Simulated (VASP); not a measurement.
# PbO in VASP: further runs

PbO is run at these levels: PBE; tasks: single point, relaxation of cell and atoms.

Program: VASP 6.6.1. These are calculated values, not measurements. Logs are shortened: lines on timing, memory, paths and dates and some standing lists are left out, and cuts for length are marked.

### 1 The cell of the first run

The cell holds a slab with vacuum, 4 atoms: a = 3.754 Å, b = 3.582 Å, c = 29.225 Å, α = 90.00°, β = 90.00°, γ = 90.00°.

### 2 Single point, PBE

Input file INCAR:

```
ALGO = Normal ; DIPOL = 0.5 0.5 0.319
EDIFF = 1E-6 ; ENCUT = 520
GGA = PE ; IDIPOL = 3
ISIF = 2 ; ISMEAR = -1
LASPH = T ; LCHARG = F
LDIPOL = T ; LREAL = F
LWAVE = F ; NBANDS = 28
NELM = 80 ; PREC = Accurate
SIGMA = 0.05
```

Input file KPOINTS:

```
k-points
0
Gamma
  6 8 1
```

Input file POSCAR:

```
PbO
1.0
    3.7537475573      0.0000000000      0.0000000000
    0.0000000000      3.5824368916      0.0000000000
    0.0000000000      0.0000000000     29.2252597512
Pb O
2 2
Direct
   -0.0516505991      0.0000000000      0.3655538430
    0.4483494009      0.5000000000      0.2719683460
    0.3279375991      0.5000000000      0.3472318459
    0.8279375991      0.0000000000      0.2902903431
```

Potentials or basis: VASP PAW PBE potentials, release 64 (Pb_d, O).

The run is started by

```bash
$ cat potpaw_PBE.64/Pb_d/POTCAR potpaw_PBE.64/O/POTCAR > POTCAR
$ mpirun -np 1 vasp_std > vasp.out
```

OUTCAR:

```text
EDIFF = 1E-6
   ENCUT = 520
   GGA = PE
   ISIF = 2
   ISMEAR = -1
   LASPH = T
   LREAL = F
   NELM = 80
   PREC = Accurate

 ion  position               nearest neighbor table
   1  0.948  0.000  0.366-   4 2.25   3 2.35   3 2.35   3 2.99   3 2.99   2 3.77   2 3.77   2 3.77
                             2 3.77
   2  0.448  0.500  0.272-   3 2.25   4 2.35   4 2.35   4 2.99   4 2.99   1 3.77   1 3.77   1 3.77
                             1 3.77
   3  0.328  0.500  0.347-   2 2.25   1 2.35   1 2.35   1 2.99   1 2.99
   4  0.828  0.000  0.290-   1 2.25   2 2.35   2 2.35   2 2.99   2 2.99

  LATTYP: Found a simple orthorhombic cell.
 ALAT       =     3.5824368916
 B/A-ratio  =     1.0478195907
 C/A-ratio  =     8.1579273091

  Lattice vectors:

 A1 = (   0.0000000000,  -3.5824368916,   0.0000000000)
 A2 = (   3.7537475573,   0.0000000000,   0.0000000000)
 A3 = (   0.0000000000,   0.0000000000,  29.2252597512)

Analysis of symmetry for initial positions (statically):
=====================================================================
 Subroutine PRICEL returns:
 Original cell was already a primitive cell.

 Routine SETGRP: Setting up the symmetry group for a
 simple orthorhombic supercell.

 Subroutine GETGRP returns: Found  4 space group operations
 (whereof  2 operations were pure point group operations)
 out of a pool of  8 trial point group operations.

The static configuration has the point symmetry C_1h.
 The point group associated with its full space group is C_2v.

Analysis of symmetry for dynamics (positions and initial velocities):
=====================================================================
 Subroutine PRICEL returns:
 Original cell was already a primitive cell.

 Routine SETGRP: Setting up the symmetry group for a
 simple orthorhombic supercell.

 Subroutine GETGRP returns: Found  4 space group operations
 (whereof  2 operations were pure point group operations)
 out of a pool of  8 trial point group operations.

The dynamic configuration has the point symmetry C_1h.
 The point group associated with its full space group is C_2v.

 Subroutine INISYM returns: Found  4 space group operations
 (whereof  2 operations are pure point group operations),
 and found     1 'primitive' translations

----------------------------------------------------------------------------------------

                                     Primitive cell

  volume of cell :     393.0085

  direct lattice vectors                    reciprocal lattice vectors
     3.753747557  0.000000000  0.000000000     0.266400440  0.000000000  0.000000000
     0.000000000  3.582436892  0.000000000     0.000000000  0.279139600  0.000000000
     0.000000000  0.000000000 29.225259751     0.000000000  0.000000000  0.034216976

  length of vectors
     3.753747557  3.582436892 29.225259751     0.266400440  0.279139600  0.034216976

  position of ions in fractional coordinates (direct lattice)
     0.948349401  0.000000000  0.365553843
     0.448349401  0.500000000  0.271968346
     0.327937599  0.500000000  0.347231846
     0.827937599  0.000000000  0.290290343

  ion indices of the primitive-cell ions
   primitive index   ion index
                 1           1
                 2           2
                 3           3
                 4           4

----------------------------------------------------------------------------------------

 KPOINTS: k-points

Automatic generation of k-mesh.
 Grid dimensions read from file:
 generate k-points for:    6    8    1

 Generating k-lattice:

  Cartesian coordinates                     Fractional coordinates (reciprocal lattice)
     0.044400073  0.000000000  0.000000000     0.166666667  0.000000000  0.000000000
     0.000000000  0.034892450  0.000000000     0.000000000  0.125000000  0.000000000
     0.000000000  0.000000000  0.034216976     0.000000000  0.000000000  1.000000000

  Length of vectors
     0.044400073  0.034892450  0.034216976

  Shift w.r.t. Gamma in fractional coordinates (k-lattice)
     0.000000000  0.000000000  0.000000000

 Subroutine IBZKPT returns following result:
 ===========================================

 Found     20 irreducible k-points:

 Following reciprocal coordinates:
            Coordinates               Weight
  0.000000  0.000000  0.000000      1.000000
  0.166667  0.000000  0.000000      2.000000
  0.333333  0.000000  0.000000      2.000000
  0.500000  0.000000  0.000000      1.000000
  0.000000  0.125000  0.000000      2.000000
  0.166667  0.125000  0.000000      4.000000
[... 12 lines left out ...]
  0.333333  0.500000  0.000000      2.000000
  0.500000  0.500000  0.000000      1.000000
   k-points           NKPTS =     20   k-points in BZ     NKDIM =     20   number of bands    NBANDS=     28
   number of dos      NEDOS =    301   number of ions     NIONS =      4
   total plane-waves  NPLWV = 175616
   dimension x,y,z NGX =    28 NGY =   28 NGZ =  224
   dimension x,y,z NGXF=    56 NGYF=   56 NGZF=  448
   ions per type =               2   2
   NGX,Y,Z   is equivalent  to a cutoff of  12.40, 12.99, 12.74 a.u.
   NGXF,Y,Z  is equivalent  to a cutoff of  24.80, 25.99, 25.48 a.u.
 SYSTEM =  unknown system
   PREC   = accura    normal or accurate (medium, high low for compatibility)
   ISTART =      0    job   : 0-new  1-cont  2-samecut
   ICHARG =      2    charge: 1-file 2-atom 10-const
   ISPIN  =      1    spin polarized calculation?
   LNONCOLLINEAR =      F non collinear calculations
   LSORBIT =      F    spin-orbit coupling
   LASPH  =      T    aspherical Exc in radial PAW
   ENCUT  =  520.0 eV  38.22 Ry    6.18 a.u.   6.98  6.66 54.34*2*pi/ulx,y,z
   NELM   =     80;   NELMIN=  2; NELMDL= -5     # of ELM steps
   EDIFF  = 0.1E-05   stopping-criterion for ELM
   LREAL  =      F    real-space projection
   EDIFFG = 0.1E-04   stopping-criterion for IOM
   NSW    =      0    number of steps for IOM
   IBRION =     -1    ionic relax: 0-MD 1-quasi-New 2-CG
   NFREE  =      0    steps in history (QN), initial steepest desc. (CG)
   ISIF   =      2    stress and relaxation
   ISYM   =      2    0-nonsym 1-usesym 2-fastsym
   POTIM  = 0.5000    time-step for ionic-motion
   TEBEG  =    0.0;   TEEND  =   0.0 temperature during run
   PSTRESS=    0.0 pullay stress
   NELECT =      40.0000    total number of electrons
   NUPDOWN=      -1.0000    fix difference up-down
   EMIN   =  10.00;   EMAX   =-10.00  energy-range for DOS
   EFERMI =   0.00;   METHOD = LEGACY
   ISMEAR =    -1;   SIGMA  =   0.05  broadening in eV -4-tet -1-fermi 0-gaus
   EFERMI_NEDOS =   21; number of points for ismear=-14 and -15
   IALGO  =     38    algorithm
   IMIX   =      4    mixing-type and parameters
     AMIX     =   0.40;   BMIX     =  1.00
     AMIX_MAG =   1.60;   BMIX_MAG =  1.00
  volume/ion in A,a.u.               =      98.25       663.04
  Fermi-wavevector in a.u.,A,eV,Ry     =   0.764353  1.444418  7.949014  0.584236
  Thomas-Fermi vector in A             =   1.864236
   LORBIT       =      0    0 simple, 1 ext, 2 COOP (PROOUT), +10 PAW based schemes
   GGA     = PE    functional components
   LHFCALC =     F    Hartree Fock is set to
   AEXX    =    0.0000 exact exchange contribution
   IVDW    =     0    specifies the selected vdW correction
   LEPSILON=     F    determine dielectric tensor
   LRPA    =     F    only Hartree local field effects (RPA)
 non-spin polarized calculation
  energy-cutoff  :      520.00
  volume of cell :      393.01
 maximum number of plane-waves:     10674
 NGX is ok and might be reduce to    28
   NGX = 13   NGY = 13   NGZ =109

 dipolmoment           0.000000      0.000000     -0.000069 electrons x Angstroem

 number of electron      40.0000014 magnetization

 dipolmoment           0.000000      0.000000      0.000003 electrons x Angstroem

 Free energy of the ion-electron system (eV)
  ---------------------------------------------------
  ext. energy  EPLUGINS =         0.00000000
  ---------------------------------------------------
  free energy    TOTEN  =       -21.32368340 eV

  energy without entropy =      -21.32368340  energy(sigma->0) =      -21.32368340

 E-fermi :  -1.8663     XC(G=0):  -2.3992

 val. band max:       -2.9446900064   @ k =   0.0000   0.0000   0.0000
 cond. band min:      -0.3577162561   @ k =   0.5000   0.0000   0.0000
 fundamental gap:      2.5869737504
 Fermi energy:        -1.8662593030

 k-point     1 :       0.0000    0.0000    0.0000
  band No.  band energies     occupation
      1     -20.0660      2.00000
      2     -19.9779      2.00000
      3     -18.3679      2.00000
      4     -18.3348      2.00000
      5     -18.2258      2.00000
      6     -18.1884      2.00000
[... 20 lines left out ...]
     27       3.2874      0.00000
     28       3.4072      0.00000

 k-point     2 :       0.1667    0.0000    0.0000
  band No.  band energies     occupation
      1     -20.0162      2.00000
      2     -19.9492      2.00000
      3     -18.3390      2.00000
      4     -18.3148      2.00000
      5     -18.1941      2.00000
      6     -18.1892      2.00000
[... 20 lines left out ...]
     27       2.8215      0.00000
     28       3.0716      0.00000

 k-point     3 :       0.3333    0.0000    0.0000
  band No.  band energies     occupation
      1     -19.9184      2.00000
      2     -19.8911      2.00000
      3     -18.2881      2.00000
      4     -18.2806      2.00000
      5     -18.2233      2.00000
      6     -18.2183      2.00000
[... 20 lines left out ...]
     27       3.5222      0.00000
     28       3.8354      0.00000

 k-point     4 :       0.5000    0.0000    0.0000
  band No.  band energies     occupation
      1     -19.8664      2.00000
      2     -19.8663      2.00000
      3     -18.2683      2.00000
      4     -18.2683      2.00000
      5     -18.2359      2.00000
      6     -18.2359      2.00000
[... 20 lines left out ...]
     27       4.4939      0.00000
     28       4.4940      0.00000

 k-point     5 :       0.0000    0.1250    0.0000
  band No.  band energies     occupation
      1     -20.0417      2.00000
      2     -19.9644      2.00000
      3     -18.3487      2.00000
      4     -18.3095      2.00000
      5     -18.2278      2.00000
      6     -18.1854      2.00000
[... 20 lines left out ...]
     27       3.2070      0.00000
     28       3.3498      0.00000

 k-point     6 :       0.1667    0.1250    0.0000
  band No.  band energies     occupation
      1     -20.0057      2.00000
      2     -19.9452      2.00000
      3     -18.3184      2.00000
      4     -18.2909      2.00000
      5     -18.2122      2.00000
      6     -18.1949      2.00000
[... 339 lines left out ...]
      5     -18.2189      2.00000
      6     -18.2189      2.00000
[... 20 lines left out ...]
     27       4.3528      0.00000
     28       4.3528      0.00000

 k-point    18 :       0.1667    0.5000    0.0000
  band No.  band energies     occupation
      1     -19.9561      2.00000
      2     -19.9561      2.00000
      3     -18.2429      2.00000
      4     -18.2429      2.00000
      5     -18.2221      2.00000
      6     -18.2220      2.00000
[... 20 lines left out ...]
     27       4.3609      0.00000
     28       4.3611      0.00000

 k-point    19 :       0.3333    0.5000    0.0000
  band No.  band energies     occupation
      1     -20.0292      2.00000
      2     -20.0292      2.00000
      3     -18.2584      2.00000
      4     -18.2584      2.00000
      5     -18.1735      2.00000
      6     -18.1735      2.00000
[... 20 lines left out ...]
     27       5.2015      0.00000
     28       5.2018      0.00000

 k-point    20 :       0.5000    0.5000    0.0000
  band No.  band energies     occupation
      1     -20.0636      2.00000
      2     -20.0636      2.00000
      3     -18.2698      2.00000
      4     -18.2698      2.00000
      5     -18.1521      2.00000
      6     -18.1521      2.00000
[... 20 lines left out ...]
     27       6.0076      0.00000
     28       6.0081      0.00000

------------------------ aborting loop because EDIFF is reached ----------------------------------------

 vacuum level on the upper side and lower side of the slab       (xc-potential included)        -0.006        -0.006

  FORCE on cell =-STRESS in cart. coord.  units (eV):
  Direction    XX          YY          ZZ          XY          YZ          ZX
  --------------------------------------------------------------------------------------
  -------------------------------------------------------------------------------------
  Total       -0.0341089      0.0146466      0.0557572      0.0000000      0.0000000      0.0000000
  in kB       -0.1390518      0.0597099      0.2273053      0.0000000      0.0000000      0.0000000
  external PRESSURE =       0.0493211 kB  Pullay stress =       0.0000000 kB

 VOLUME and BASIS-vectors are now :
 -----------------------------------------------------------------------------
  energy-cutoff  :      520.00
  volume of cell :      393.01
      direct lattice vectors                 reciprocal lattice vectors
     3.753747557  0.000000000  0.000000000     0.266400440  0.000000000  0.000000000
     0.000000000  3.582436892  0.000000000     0.000000000  0.279139600  0.000000000
     0.000000000  0.000000000 29.225259751     0.000000000  0.000000000  0.034216976

 POSITION                                       TOTAL-FORCE (eV/Angst)
 -----------------------------------------------------------------------------------
      3.55986      0.00000     10.68341        -0.013774      0.000000      0.037977
      1.68299      1.79122      7.94835        -0.013774      0.000000     -0.037977
      1.23099      1.79122     10.14794         0.013774      0.000000      0.015455
      3.10787      0.00000      8.48381         0.013774      0.000000     -0.015455
 -----------------------------------------------------------------------------------
    total drift:                                0.001010      0.000000      0.000150

  FREE ENERGIE OF THE ION-ELECTRON SYSTEM (eV)
  ---------------------------------------------------
  free  energy   TOTEN  =       -21.3236833998 eV

  energy  without entropy=      -21.3236833998  energy(sigma->0) =      -21.32368340

 vacuum level on the upper side and lower side of the slab         1.844         1.844
```

Run time: 3.6 min. Hardware: 1 thread of Intel Xeon 6975P-C (Granite Rapids), shared host; peak memory 0.53 GiB.

Results:

- Free energy: -21.3237 eV
- Largest force: 0.040 eV/Å
- Band gap on the k mesh: 2.59 eV, indirect (least direct gap 2.87 eV)

Forces in eV/Å, atoms in the order of the input:
```
Pb  -0.014  0.000  0.038
Pb  -0.014  0.000 -0.038
O    0.014  0.000  0.015
O    0.014  0.000 -0.015
```

Caveat: spin-orbit coupling is left out, which moves the levels of the heavy elements.

[end of part 1 of 2]
